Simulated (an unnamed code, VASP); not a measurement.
# Cross-check of Si2Ni between VASP and the unnamed code, part 2 of 2

One calculation is typed for both programs; each brings its own data sets. How far apart do they land? The cell is taken from a series of runs on this material, whose earlier steps may have relaxed, scaled, displaced or heated it; both programs get it as it stands.

VASP 6.6.1 and the unnamed code.

So far: Starting point; the unnamed code: zone-centre phonons, PBEsol.

### Step 3. VASP: zone-centre phonons, PBEsol

Level of this step: PBEsol, no spin polarisation; plane waves and PAW (Si, Ni) (VASP).

The same cell, functional, mesh and smearing now go to VASP, with its own data sets.

Lines of VASP's logs that name or quote its potential files are left out.

INCAR

```
SYSTEM = Si2Ni
PREC = Accurate
ENCUT = 600
EDIFF = 1E-08
NELM = 120
ISMEAR = 1
SIGMA = 0.2
LREAL = .FALSE.
ALGO = Normal
GGA = PS
NBANDS = 15
LASPH = .TRUE.
LORBIT = 11
LWAVE = .FALSE.
LCHARG = .FALSE.
ISIF = 2
IBRION = 8
GGA_COMPAT = .FALSE.
KPAR = 2
```

POSCAR

```
Si2Ni
1.0
    0.0000000000      2.7756375087      2.5872388201
    2.7756375087      0.0000000000      2.5872388201
    2.7756375087      2.7756375087      0.0000000000
Si Ni
2 1
Direct
    0.2500000000      0.2500000000      0.2500000000
    0.7500000000      0.7500000000      0.7500000000
    0.0000000000      0.0000000000      0.0000000000
```

KPOINTS

```
Automatic mesh
0
Gamma
16 16 16
0 0 0
```

PAW data sets: Si and Ni (PBE family, release 64).

Started as:

```
mpirun -np 2 vasp_std
```

Numbers of over 12 decimals in the logs are rounded to 6 here.

The program printed:

```text
[banner, memory and clock lines left out]
running    2 mpi-ranks, on    1 nodes
 distrk:  each k-point on    1 cores,    2 groups
 distr:  one band on    1 cores,    1 groups

 POSCAR found type information on POSCAR SiNi
 POSCAR found :  2 types and       3 ions
|                                                                             |
|               ----> ADVICE to this user running VASP <----                  |
|                                                                             |
|     You enforced a specific xc type in the INCAR file but a different       |
|     [... a line on the potential file left out ...]
|     I HOPE YOU KNOW WHAT YOU ARE DOING!                                     |
|                                                                             |

 LDA part: xc-table for (Slater+PW92), standard interpolation
 POSCAR, INCAR and KPOINTS ok, starting setup
 FFT: planning ... GRIDC
 FFT: planning ... GRID_SOFT
 FFT: planning ... GRID
 WAVECAR not read
 entering main loop
       N       E                     dE             d eps       ncg     rms          rms(c)
DAV:   1     0.712813945304E+02    0.71281E+02   -0.86038E+03 10494   0.137E+03
DAV:   2    -0.170437471170E+02   -0.88325E+02   -0.81520E+02 11142   0.240E+02
DAV:   3    -0.211415808698E+02   -0.40978E+01   -0.39948E+01 13855   0.563E+01
DAV:   4    -0.212121719531E+02   -0.70591E-01   -0.70494E-01 12294   0.680E+00
DAV:   5    -0.212139620468E+02   -0.17901E-02   -0.17899E-02 14095   0.117E+00    0.171E+01
DAV:   6    -0.264787365134E+02   -0.52648E+01   -0.48890E+01 11230   0.168E+02    0.263E+01
DAV:   7    -0.191287146436E+02    0.73500E+01   -0.14601E+01 13068   0.104E+02    0.422E+00
DAV:   8    -0.189994092120E+02    0.12931E+00   -0.20820E+00 15187   0.235E+01    0.263E+00
DAV:   9    -0.189555257717E+02    0.43883E-01   -0.27994E-01 13254   0.942E+00    0.695E-01
DAV:  10    -0.189527192661E+02    0.28065E-02   -0.10068E-02 14838   0.205E+00    0.315E-01
DAV:  11    -0.189524812154E+02    0.23805E-03   -0.11571E-03 16428   0.392E-01    0.547E-02
DAV:  12    -0.189524994045E+02   -0.18189E-04   -0.50666E-05 12980   0.838E-02    0.262E-02
DAV:  13    -0.189524940091E+02    0.53954E-05   -0.16093E-05 13959   0.101E-01    0.615E-03
DAV:  14    -0.189524940011E+02    0.80365E-08   -0.14758E-06 12185   0.911E-03    0.309E-03
DAV:  15    -0.189524939876E+02    0.13457E-07   -0.25642E-07 14251   0.119E-02    0.432E-04
DAV:  16    -0.189524940340E+02   -0.46424E-07   -0.30835E-08 11199   0.126E-03    0.248E-04
DAV:  17    -0.189524940387E+02   -0.46580E-08   -0.24110E-10  7209   0.224E-04
   1 F= -.18952494E+02 E0= -.18952362E+02  d E =-.396394E-03
 Linear response reoptimize wavefunctions to high precision
DAV:   1    -0.189524940466E+02   -0.78460E-08   -0.27869E-10  7587   0.405E-04
DAV:   2    -0.189524940465E+02    0.36380E-11   -0.14785E-10  6341   0.107E-04
 Linear response DOF=           4
 Linear response progress:
  Degree of freedom:   1/  4
       N       E                     dE             d eps       ncg     rms          rms(c)
RMM:   1    -0.200821075204E-01   -0.20082E-01    0.25674E-02 82675   0.120E+00
RMM:   2    -0.174500463997E-01    0.26321E-02   -0.11129E-03 48987   0.526E-01    0.863E-02
RMM:   3    -0.176104578855E-01   -0.16041E-03   -0.43017E-04 55416   0.148E-01    0.478E-02
RMM:   4    -0.177477211870E-01   -0.13726E-03   -0.53901E-05 52087   0.561E-02    0.763E-03
RMM:   5    -0.177373708326E-01    0.10350E-04   -0.36878E-06 57367   0.147E-02    0.468E-03
RMM:   6    -0.177213962055E-01    0.15975E-04   -0.62322E-07 58024   0.573E-03    0.778E-04
RMM:   7    -0.177243294403E-01   -0.29332E-05   -0.55796E-08 53086   0.247E-03    0.721E-04
RMM:   8    -0.177259123649E-01   -0.15829E-05    0.18935E-08 53251   0.128E-03    0.353E-04
RMM:   9    -0.177246832055E-01    0.12292E-05    0.59148E-09 57731   0.422E-04    0.390E-05
RMM:  10    -0.177246973856E-01   -0.14180E-07    0.20809E-09 59769   0.110E-04    0.150E-05
RMM:  11    -0.177246759078E-01    0.21478E-07    0.14725E-09 59727   0.335E-05    0.618E-06
RMM:  12    -0.177246752994E-01    0.60831E-09   -0.14483E-10 60704   0.121E-05    0.189E-06
 first order change of Fermi-energy  -0.27483E-04
 force on displaced ion       1 direction 1 :  -6.765   0.000   0.000
 Linear response progress:
  Degree of freedom:   2/  4
       N       E                     dE             d eps       ncg     rms          rms(c)
RMM:   1    -0.199011437205E-01   -0.19901E-01    0.40581E-02 46998   0.119E+00
RMM:   2    -0.177976007641E-01    0.21035E-02   -0.10425E-03 27582   0.506E-01    0.985E-02
RMM:   3    -0.179554385165E-01   -0.15784E-03   -0.40713E-04 31038   0.141E-01    0.524E-02
RMM:   4    -0.181040371865E-01   -0.14860E-03   -0.62845E-05 30103   0.551E-02    0.888E-03
RMM:   5    -0.180936864424E-01    0.10351E-04   -0.37887E-06 32332   0.144E-02    0.456E-03
RMM:   6    -0.180862921560E-01    0.73943E-05   -0.52314E-07 30116   0.655E-03    0.221E-03
RMM:   7    -0.180867430713E-01   -0.45092E-06   -0.39762E-08 27862   0.423E-03    0.695E-04
RMM:   8    -0.180887661436E-01   -0.20231E-05   -0.23814E-08 32846   0.105E-03    0.355E-04
RMM:   9    -0.180883689929E-01    0.39715E-06   -0.44658E-09 32792   0.336E-04    0.868E-05
RMM:  10    -0.180882446776E-01    0.12432E-06    0.64404E-10 33593   0.122E-04    0.287E-05
RMM:  11    -0.180881558540E-01    0.88824E-07   -0.29015E-10 30708   0.614E-05    0.571E-06
RMM:  12    -0.180881658805E-01   -0.10027E-07    0.37910E-10 33771   0.208E-05    0.212E-06
RMM:  13    -0.180881605283E-01    0.53522E-08    0.10534E-09 33638   0.819E-06    0.844E-07
 first order change of Fermi-energy  -0.25968E-04
 force on displaced ion       1 direction 3 :  -0.000  -0.000  -9.716
 Linear response progress:
  Degree of freedom:   3/  4
       N       E                     dE             d eps       ncg     rms          rms(c)
RMM:   1    -0.192463662549E+00   -0.19246E+00   -0.11431E-01 29356   0.255E+00
RMM:   2    -0.188027130673E+00    0.44365E-02   -0.24937E-03 26561   0.618E-01    0.199E-01
RMM:   3    -0.187868054904E+00    0.15908E-03   -0.32611E-04 29463   0.136E-01    0.117E-01
RMM:   4    -0.188444414179E+00   -0.57636E-03   -0.36109E-04 30915   0.132E-01    0.773E-03
RMM:   5    -0.188406810077E+00    0.37604E-04   -0.62131E-06 31813   0.246E-02    0.433E-03
RMM:   6    -0.188396330698E+00    0.10479E-04   -0.57205E-07 32292   0.611E-03    0.159E-03
RMM:   7    -0.188392017189E+00    0.43135E-05   -0.57410E-08 28474   0.298E-03    0.738E-04
RMM:   8    -0.188385550228E+00    0.64670E-05   -0.14300E-08 32895   0.106E-03    0.230E-04
RMM:   9    -0.188383783122E+00    0.17671E-05   -0.16907E-09 30410   0.298E-04    0.532E-05
RMM:  10    -0.188383371942E+00    0.41118E-06    0.97900E-11 31293   0.154E-04    0.263E-05
RMM:  11    -0.188383333154E+00    0.38789E-07   -0.58280E-11 33443   0.606E-05    0.511E-06
RMM:  12    -0.188383321624E+00    0.11530E-07   -0.77498E-10 34182   0.175E-05    0.305E-06
RMM:  13    -0.188383309253E+00    0.12370E-07   -0.42339E-10 31977   0.102E-05    0.517E-07
RMM:  14    -0.188383313185E+00   -0.39318E-08   -0.19481E-10 30853   0.555E-06    0.271E-07
 first order change of Fermi-energy  -0.33950E-04
 force on displaced ion       3 direction 1 :  -9.550   0.000   0.000
 Linear response progress:
  Degree of freedom:   4/  4
       N       E                     dE             d eps       ncg     rms          rms(c)
RMM:   1    -0.191022769156E+00   -0.19102E+00   -0.10917E-01 16573   0.252E+00
RMM:   2    -0.187608596657E+00    0.34142E-02   -0.23064E-03 14903   0.599E-01    0.198E-01
RMM:   3    -0.187467775329E+00    0.14082E-03   -0.30693E-04 16449   0.132E-01    0.117E-01
RMM:   4    -0.188091327610E+00   -0.62355E-03   -0.35555E-04 17233   0.132E-01    0.746E-03
RMM:   5    -0.188050017675E+00    0.41310E-04   -0.62248E-06 17822   0.252E-02    0.582E-03
RMM:   6    -0.188041553269E+00    0.84644E-05   -0.68215E-07 15632   0.951E-03    0.364E-03
RMM:   7    -0.188020171945E+00    0.21381E-04   -0.27570E-07 18072   0.452E-03    0.493E-04
RMM:   8    -0.188016749098E+00    0.34228E-05   -0.99218E-09 18432   0.932E-04    0.244E-04
RMM:   9    -0.188013978971E+00    0.27701E-05   -0.77625E-10 17504   0.274E-04    0.377E-05
RMM:  10    -0.188013664411E+00    0.31456E-06   -0.52205E-10 18940   0.866E-05    0.118E-05
RMM:  11    -0.188013644867E+00    0.19544E-07   -0.17374E-09 18603   0.335E-05    0.396E-06
RMM:  12    -0.188013617284E+00    0.27583E-07   -0.95601E-10 18978   0.134E-05    0.135E-06
RMM:  13    -0.188013617743E+00   -0.45907E-09   -0.54891E-10 18443   0.723E-06    0.300E-07
 first order change of Fermi-energy  -0.73454E-03
 force on displaced ion       3 direction 3 :   0.000   0.000  -9.037
 Linear response finished
```

OUTCAR, selected parts (step 3):

```text
ion  position               nearest neighbor table
   1  0.250  0.250  0.250-   3 2.35   3 2.35   3 2.35   3 2.35   2 2.59   2 2.59   2 2.78   2 2.78
                             2 2.78   2 2.78
   2  0.750  0.750  0.750-   3 2.35   3 2.35   3 2.35   3 2.35   1 2.59   1 2.59   1 2.78   1 2.78
                             1 2.78   1 2.78
   3  0.000  0.000  0.000-   2 2.35   2 2.35   2 2.35   1 2.35   2 2.35   1 2.35   1 2.35   1 2.35

  LATTYP: Found a body centered tetragonal cell.
 ALAT       =     3.9253442090
 C/A-ratio  =     1.3182226487

 Subroutine GETGRP returns: Found 16 space group operations
 (whereof 16 operations were pure point group operations)

The static configuration has the point symmetry D_4h.

 Found    349 irreducible k-points:

   k-points           NKPTS =    349   k-points in BZ     NKDIM =    349   number of bands    NBANDS=     15

   dimension x,y,z NGX =    30 NGY =   30 NGZ =   32
   dimension x,y,z NGXF=    60 NGYF=   60 NGZF=   64

   ENCUT  =  600.0 eV  44.10 Ry    6.64 a.u.   7.58  7.58  7.84*2*pi/ulx,y,z

   NELECT =      18.0000    total number of electrons

 k-points in reciprocal lattice and weights: Automatic mesh
   0.00000000  0.00000000  0.00000000       0.000
   0.06250000  0.00000000  0.00000000       0.002
   0.12500000  0.00000000  0.00000000       0.002
   0.18750000  0.00000000  0.00000000       0.002
   0.25000000  0.00000000  0.00000000       0.002
   0.31250000 -0.00000000  0.00000000       0.002
   0.37500000  0.00000000  0.00000000       0.002
   0.43750000 -0.00000000  0.00000000       0.002
   0.50000000  0.00000000  0.00000000       0.001
[...]
-0.31250000  0.18750000  0.50000000       0.001
  -0.25000000  0.25000000  0.50000000       0.000

 average (electrostatic) potential at core
       1 -79.7843       2 -79.7843       3 -82.2269

  Total       -1.0112105     -1.0112105      0.0242775      0.0000000     -0.0000000      0.0000000
  in kB      -40.6406039    -40.6406039      0.9757139      0.0000000     -0.0000000      0.0000000
  external PRESSURE =     -26.7684980 kB  Pullay stress =       0.0000000 kB

  energy-cutoff  :      600.00
  volume of cell :       39.87
      direct lattice vectors                 reciprocal lattice vectors
     0.000000000  2.775637509  2.587238820    -0.180138796  0.180138796  0.193256222
     2.775637509  0.000000000  2.587238820     0.180138796 -0.180138796  0.193256222
     2.775637509  2.775637509  0.000000000     0.180138796  0.180138796 -0.193256222

 POSITION                                       TOTAL-FORCE (eV/Angst)
 -----------------------------------------------------------------------------------
      1.38782      1.38782      1.29362         0.000000      0.000000     -0.000000
      4.16346      4.16346      3.88086        -0.000000     -0.000000      0.000000
      0.00000      0.00000      0.00000         0.000000      0.000000     -0.000000
 -----------------------------------------------------------------------------------
    total drift:                                0.000000     -0.000000     -0.000000

 Eigenvectors and eigenvalues of the dynamical matrix
 ----------------------------------------------------

   1 f  =   11.390749 THz    71.570188 2PiTHz  379.954496 cm-1    47.108332 meV
             X         Y         Z           dx          dy          dz
      1.387819  1.387819  1.293619    -0.000000   -0.000000   -0.707107
      4.163456  4.163456  3.880858    -0.000000   -0.000000    0.707107
      0.000000  0.000000  0.000000     0.000000    0.000000    0.000000

   2 f  =    9.021831 THz    56.685833 2PiTHz  300.935874 cm-1    37.311276 meV
             X         Y         Z           dx          dy          dz
      1.387819  1.387819  1.293619    -0.492928   -0.112768   -0.000000
      4.163456  4.163456  3.880858    -0.492928   -0.112768   -0.000000
      0.000000  0.000000  0.000000     0.681403    0.155886    0.000000

   3 f  =    9.021831 THz    56.685833 2PiTHz  300.935874 cm-1    37.311276 meV
             X         Y         Z           dx          dy          dz
      1.387819  1.387819  1.293619     0.112768   -0.492928   -0.000000
      4.163456  4.163456  3.880858     0.112768   -0.492928   -0.000000
      0.000000  0.000000  0.000000    -0.155886    0.681403    0.000000

   4 f  =    8.773884 THz    55.127937 2PiTHz  292.665255 cm-1    36.285851 meV
             X         Y         Z           dx          dy          dz
      1.387819  1.387819  1.293619     0.000000    0.000000   -0.505548
      4.163456  4.163456  3.880858     0.000000    0.000000   -0.505548
      0.000000  0.000000  0.000000     0.000000   -0.000000    0.699173

   5 f  =    8.724309 THz    54.816451 2PiTHz  291.011629 cm-1    36.080827 meV
             X         Y         Z           dx          dy          dz
      1.387819  1.387819  1.293619    -0.000000   -0.707107   -0.000000
      4.163456  4.163456  3.880858     0.000000    0.707107    0.000000
      0.000000  0.000000  0.000000     0.000000   -0.000000    0.000000

   6 f  =    8.724309 THz    54.816451 2PiTHz  291.011629 cm-1    36.080827 meV
             X         Y         Z           dx          dy          dz
      1.387819  1.387819  1.293619     0.707107   -0.000000    0.000000
      4.163456  4.163456  3.880858    -0.707107    0.000000   -0.000000
      0.000000  0.000000  0.000000    -0.000000   -0.000000    0.000000

   7 f/i=    0.001643 THz     0.010326 2PiTHz    0.054821 cm-1     0.006797 meV
             X         Y         Z           dx          dy          dz
      1.387819  1.387819  1.293619    -0.000000   -0.000000    0.494390
      4.163456  4.163456  3.880858    -0.000000   -0.000000    0.494390
      0.000000  0.000000  0.000000    -0.000000   -0.000000    0.714953

   8 f/i=    0.003792 THz     0.023828 2PiTHz    0.126500 cm-1     0.015684 meV
             X         Y         Z           dx          dy          dz
      1.387819  1.387819  1.293619     0.444297    0.216576    0.000000
      4.163456  4.163456  3.880858     0.444297    0.216576    0.000000
      0.000000  0.000000  0.000000     0.642811    0.313343    0.000000

   9 f/i=    0.003792 THz     0.023828 2PiTHz    0.126500 cm-1     0.015684 meV
             X         Y         Z           dx          dy          dz
      1.387819  1.387819  1.293619    -0.216576    0.444297    0.000000
      4.163456  4.163456  3.880858    -0.216576    0.444297    0.000000
      0.000000  0.000000  0.000000    -0.313343    0.642811    0.000000

 ELASTIC MODULI CONTR FROM IONIC RELAXATION (kBar)
 Direction    XX          YY          ZZ          XY          YZ          ZX
 --------------------------------------------------------------------------------
 XX           0.0000      0.0000      0.0000      0.0000      0.0000      0.0000
 YY           0.0000      0.0000      0.0000      0.0000      0.0000      0.0000
 ZZ           0.0000      0.0000      0.0000      0.0000      0.0000      0.0000
 XY           0.0000      0.0000      0.0000   -334.0220     -0.0000     -0.0000
 YZ           0.0000      0.0000      0.0000     -0.0000   -338.2066     -0.0000
 ZX           0.0000      0.0000      0.0000     -0.0000     -0.0000   -338.2875
 --------------------------------------------------------------------------------
```

This run has no spin polarisation, so a moment on Ni, if there is one, isn't seen. Energies printed during the response cycles are not total energies of the cell. The PAW data sets were made with PBE, which is usual practice but a small mismatch for other functionals.

### Step 4. Differences

Known differences besides the potentials themselves: the data sets hold 26 valence electrons in the unnamed code (on its PAW soft_1 files) and 18 in VASP; the cutoff is 420 eV in the unnamed code and 600 eV in VASP; the unnamed code makes its cores anew for this functional, VASP keeps those of its PBE data sets. Total energies have different zeros and are not compared.

Compared:

| quantity | unnamed code | VASP | difference |
| --- | --- | --- | --- |
| optical mode 1 to 2 (cm⁻¹) | 291.6 | 291.0 | +0.19 % |
| optical mode 3 (cm⁻¹) | 292.2 | 292.7 | -0.15 % |
| optical mode 4 to 5 (cm⁻¹) | 300.0 | 300.9 | -0.31 % |
| optical mode 6 (cm⁻¹) | 379.9 | 380.0 | -0.01 % |

Modes are paired by rising frequency, not by their patterns, so a pair may set unlike modes beside each other; they are those without the splitting of longitudinal modes.

### Step 5. Results

```json
{"r.m.s. difference of the optical zone-centre modes, each program's sorted by frequency (zone-centre phonons, PBEsol)": "0.65 cm⁻¹"}
```

What this shows: The r.m.s. difference of the optical zone-centre modes, each program's sorted by frequency is 0.65 cm⁻¹ (zone-centre phonons, PBEsol). The data sets hold unlike numbers of valence electrons (26 in the unnamed code and 18 in VASP), so part of the differences may come from the potentials. How closely two codes agree says nothing of how well the functional describes the real material.

[Lines on the potential files, build, host, timing and source positions are cut from VASP's logs without a mark.]

[Logs are printed without paths, hosts, clocks, repeated set-up lines and the standing remarks that a program may print on its own settings, such as how far it seeks lower states.]

[Hosts, paths, dates, database ids (printed as entryN), source tags and the programs' standing remarks are cut or masked in the printed files.]

[VASP runs that did not converge can be left out without a line of their own.]
